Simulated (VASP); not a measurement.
Here is a VASP 6.6.1 calculation.

INCAR

```
SYSTEM = Ac
PREC = Accurate
ENCUT = 520
EDIFF = 1E-6
ISMEAR = 0
SIGMA = 0.05
LREAL = .FALSE.
LASPH = .TRUE.
NELM = 100
ALGO = Normal
ISIF = 2
LWAVE = .FALSE.
LCHARG = .FALSE.
GGA = PE
NBANDS = 12
```

File KPOINTS:

```
Automatic mesh
0
G
  16 16 16
  0 0 0
```

The input POSCAR:

```
Ac
1.0
    0.0000000000      2.6817937892      2.6817937892
    2.6817937892      0.0000000000      2.6817937892
    2.6817937892      2.6817937892      0.0000000000
Ac
1
Direct
    0.0000000000      0.0000000000      0.0000000000
```

Potentials or basis: VASP PAW PBE potentials, release 64 (Ac).

Run with:

```sh
$ cat potpaw_PBE.64/Ac/POTCAR > POTCAR
$ mpirun -np 1 vasp_std > vasp.out
```

Q: What does it give for the band gap on the k mesh?

A: None (metal or under the smearing width).

Q: Predict the pressure.

A: 5.0 GPa.

Caveat: spin-orbit coupling is left out, which moves the levels of the heavy elements.

Timing: the PBE single point behind this took 24 s of wall time on one MPI rank of Intel Xeon 6975P-C (Granite Rapids). The host was shared with other jobs, which can slow a run.
